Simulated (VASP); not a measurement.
# MnZn3 (Pm-3m) in VASP: a series of runs, part 2 of 2

VASP 6.6.1. Earlier steps stand in the parts before.

**3. Single point, PBEsol, collinear spin, zero start**

Input file INCAR:

```
ALGO = Normal
EDIFF = 1E-7
ENCUT = 520
GGA = PS
ISIF = 2
ISMEAR = -1
ISPIN = 2
LASPH = T
LCHARG = T
LELF = T
LMAXMIX = 4
LORBIT = 11
LREAL = F
LVHAR = T
LWAVE = F
MAGMOM = 0 0 0 0
NBANDS = 36
NELM = 150
NUPDOWN = 0.0
PREC = Accurate
SIGMA = 0.03
```

Input file KPOINTS:

```
k-points
0
Gamma
  7 7 7
```

Input file POSCAR:

```
MnZn3
1.0
    3.8600000000      0.0000000000      0.0000000000
    0.0000000000      3.8600000000      0.0000000000
    0.0000000000      0.0000000000      3.8600000000
Mn Zn
1 3
Direct
    0.0000000000      0.0000000000      0.0000000000
    0.0000000000      0.5000000000      0.5000000000
    0.5000000000      0.0000000000      0.5000000000
    0.5000000000      0.5000000000      0.0000000000
```

Potentials or basis: VASP PAW PBE potentials, release 64 (Mn_pv, Zn).

Run with:

```
$ cat potpaw_PBE.64/Mn_pv/POTCAR potpaw_PBE.64/Zn/POTCAR > POTCAR
$ mpirun -np 1 vasp_std > vasp.out
```

OUTCAR:

```text
EDIFF = 1E-7
   ENCUT = 520
   GGA = PS
   ISIF = 2
   ISMEAR = -1
   ISPIN = 2
   LASPH = T
   LORBIT = 11
   LREAL = F
   NELM = 150
   NUPDOWN = 0.0
   PREC = Accurate

 ion  position               nearest neighbor table
   1  0.000  0.000  0.000-   2 2.73   3 2.73   4 2.73   2 2.73   3 2.73   2 2.73   4 2.73   2 2.73
                             3 2.73   4 2.73   3 2.73   4 2.73
   2  0.000  0.500  0.500-   1 2.73   3 2.73   4 2.73   1 2.73   4 2.73   1 2.73   3 2.73   1 2.73
                             3 2.73   4 2.73   4 2.73   3 2.73
   3  0.500  0.000  0.500-   1 2.73   2 2.73   4 2.73   1 2.73   4 2.73   2 2.73   4 2.73   4 2.73
                             1 2.73   2 2.73   1 2.73   2 2.73
   4  0.500  0.500  0.000-   1 2.73   2 2.73   3 2.73   2 2.73   3 2.73   1 2.73   3 2.73   3 2.73
                             1 2.73   2 2.73   2 2.73   1 2.73

  LATTYP: Found a simple cubic cell.
 ALAT       =     3.8600000000

  Lattice vectors:

 A1 = (   3.8600000000,   0.0000000000,   0.0000000000)
 A2 = (   0.0000000000,   3.8600000000,   0.0000000000)
 A3 = (   0.0000000000,   0.0000000000,   3.8600000000)

Analysis of symmetry for initial positions (statically):
=====================================================================
 Subroutine PRICEL returns:
 Original cell was already a primitive cell.

 Routine SETGRP: Setting up the symmetry group for a
 simple cubic supercell.

 Subroutine GETGRP returns: Found 48 space group operations
 (whereof 48 operations were pure point group operations)
 out of a pool of 48 trial point group operations.

The static configuration has the point symmetry O_h .

Analysis of symmetry for dynamics (positions and initial velocities):
=====================================================================
 Subroutine PRICEL returns:
 Original cell was already a primitive cell.
[... 168 lines left out ...]
  free energy    TOTEN  =       -13.72905741 eV

  energy without entropy =      -13.70635218  energy(sigma->0) =      -13.71770480

 E-fermi :   3.9364     XC(G=0): -12.1135

 val. band max:        3.9307326637   @ k =   0.4286   0.4286   0.1429
 cond. band min:       3.9617109783   @ k =   0.4286   0.2857   0.1429
 fundamental gap:      0.0309783147
 Fermi energy:         3.9364158900

 spin component 1

 k-point     1 :       0.0000    0.0000    0.0000
  band No.  band energies     occupation
      1     -43.5063      1.00000
      2     -43.5063      1.00000
      3     -43.5063      1.00000
      4      -5.8724      1.00000
      5      -4.0965      1.00000
      6      -3.8527      1.00000
[... 769 lines left out ...]
     35      19.9137      0.00000
     36      19.9138      0.00000
 Fermi energy:         3.9364158074

 spin component 2

 k-point     1 :       0.0000    0.0000    0.0000
  band No.  band energies     occupation
      1     -43.5063      1.00000
      2     -43.5063      1.00000
      3     -43.5063      1.00000
      4      -5.8724      1.00000
      5      -4.0965      1.00000
      6      -3.8527      1.00000
[... 769 lines left out ...]
     35      19.9137      0.00000
     36      19.9137      0.00000

------------------------ aborting loop because EDIFF is reached ----------------------------------------

  FORCE on cell =-STRESS in cart. coord.  units (eV):
  Direction    XX          YY          ZZ          XY          YZ          ZX
  --------------------------------------------------------------------------------------
  -------------------------------------------------------------------------------------
  Total       -5.2452384     -5.2452384     -5.2452384     -0.0000000     -0.0000000      0.0000000
  in kB     -146.1214241   -146.1214241   -146.1214241     -0.0000000     -0.0000000      0.0000000
  external PRESSURE =    -146.1214241 kB  Pullay stress =       0.0000000 kB

 VOLUME and BASIS-vectors are now :
 -----------------------------------------------------------------------------
  energy-cutoff  :      520.00
  volume of cell :       57.51
      direct lattice vectors                 reciprocal lattice vectors
     3.860000000  0.000000000  0.000000000     0.259067358  0.000000000  0.000000000
     0.000000000  3.860000000  0.000000000     0.000000000  0.259067358  0.000000000
     0.000000000  0.000000000  3.860000000     0.000000000  0.000000000  0.259067358

 POSITION                                       TOTAL-FORCE (eV/Angst)
 -----------------------------------------------------------------------------------
      0.00000      0.00000      0.00000         0.000000      0.000000      0.000000
      0.00000      1.93000      1.93000         0.000000      0.000000      0.000000
      1.93000      0.00000      1.93000         0.000000      0.000000      0.000000
      1.93000      1.93000      0.00000         0.000000      0.000000      0.000000
 -----------------------------------------------------------------------------------
    total drift:                                0.000000      0.000000     -0.000000

  FREE ENERGIE OF THE ION-ELECTRON SYSTEM (eV)
  ---------------------------------------------------
  free  energy   TOTEN  =       -13.7290574089 eV

  energy  without entropy=      -13.7063521826  energy(sigma->0) =      -13.71770480

 total charge

# of ion       s       p       d       tot
------------------------------------------
    1        0.238   6.184   5.160  11.582
    2        0.597   0.487   9.720  10.803
    3        0.597   0.487   9.720  10.803
    4        0.597   0.487   9.720  10.803
--------------------------------------------------
tot          2.030   7.644  34.318  43.992

 magnetization (x)

# of ion       s       p       d       tot
------------------------------------------
    1       -0.000  -0.000  -0.000  -0.000
    2        0.000   0.000   0.000   0.000
    3        0.000   0.000   0.000   0.000
    4        0.000   0.000   0.000   0.000
--------------------------------------------------
tot          0.000   0.000  -0.000  -0.000
```

OSZICAR:

```text
N       E                     dE             d eps       ncg     rms          rms(c)
DAV:   1     0.372340852289E+03    0.37234E+03   -0.23789E+04  3072   0.204E+03
DAV:   2     0.147584455996E+02   -0.35758E+03   -0.33880E+03  2880   0.429E+02
DAV:   3    -0.151102392413E+02   -0.29869E+02   -0.29003E+02  3076   0.130E+02
DAV:   4    -0.156497102733E+02   -0.53947E+00   -0.53843E+00  3188   0.185E+01
DAV:   5    -0.156547136911E+02   -0.50034E-02   -0.50031E-02  3024   0.155E+00    0.135E+01
DAV:   6    -0.216247884579E+02   -0.59701E+01   -0.18274E+01  3040   0.429E+01    0.310E+01
DAV:   7    -0.137592057705E+02    0.78656E+01   -0.10095E+01  3136   0.492E+01    0.590E+00
DAV:   8    -0.137604736321E+02   -0.12679E-02   -0.12491E+00  3016   0.956E+00    0.200E+00
DAV:   9    -0.137315201556E+02    0.28953E-01   -0.35985E-02  3252   0.196E+00    0.754E-01
DAV:  10    -0.137291869732E+02    0.23332E-02   -0.90379E-03  3060   0.769E-01    0.136E-01
DAV:  11    -0.137290790836E+02    0.10789E-03   -0.58898E-04  3020   0.205E-01    0.636E-02
DAV:  12    -0.137290577914E+02    0.21292E-04   -0.41734E-05  3156   0.525E-02    0.131E-02
DAV:  13    -0.137290578187E+02   -0.27281E-07   -0.39821E-06  3024   0.154E-02    0.651E-03
DAV:  14    -0.137290576031E+02    0.21562E-06   -0.18271E-07  2528   0.392E-03    0.348E-03
DAV:  15    -0.137290574052E+02    0.19788E-06   -0.45705E-08  1608   0.273E-03    0.613E-04
DAV:  16    -0.137290574089E+02   -0.37162E-08   -0.22869E-08  1556   0.138E-03
   1 F= -.13729057E+02 E0= -.13717705E+02  d E =-.227052E-01  mag=    -0.0000
```

stdout:

```text
POSCAR found type information on POSCAR MnZn
 POSCAR found :  2 types and       4 ions
 scaLAPACK will be used
 -----------------------------------------------------------------------------
|                                                                             |
|                                                                             |
|     You enforced a specific xc type in the INCAR file but a different       |
|     I HOPE YOU KNOW WHAT YOU ARE DOING!                                     |
|                                                                             |
 -----------------------------------------------------------------------------

 LDA part: xc-table for (Slater+PW92), standard interpolation
 POSCAR, INCAR and KPOINTS ok, starting setup
 FFT: planning ... GRIDC
 FFT: planning ... GRID_SOFT
 FFT: planning ... GRID
 WAVECAR not read
 entering main loop
```

It took 50 s on 1 thread of AMD EPYC 9R45 (Zen 5), shared host; peak memory 0.19 GiB.

Results:

| Quantity | Value |
| --- | --- |
| Free energy | -13.7291 eV |
| Pressure | -14.6 GPa |
| Net moment | 0.00 μB per cell |
| Valence electrons inside the program's atomic spheres | Mn 11.58; Zn 10.80 |

Caveat: the PAW data sets were made with another functional, which shifts forces and pressure a little; the total moment is fixed, so each spin has its own Fermi level.
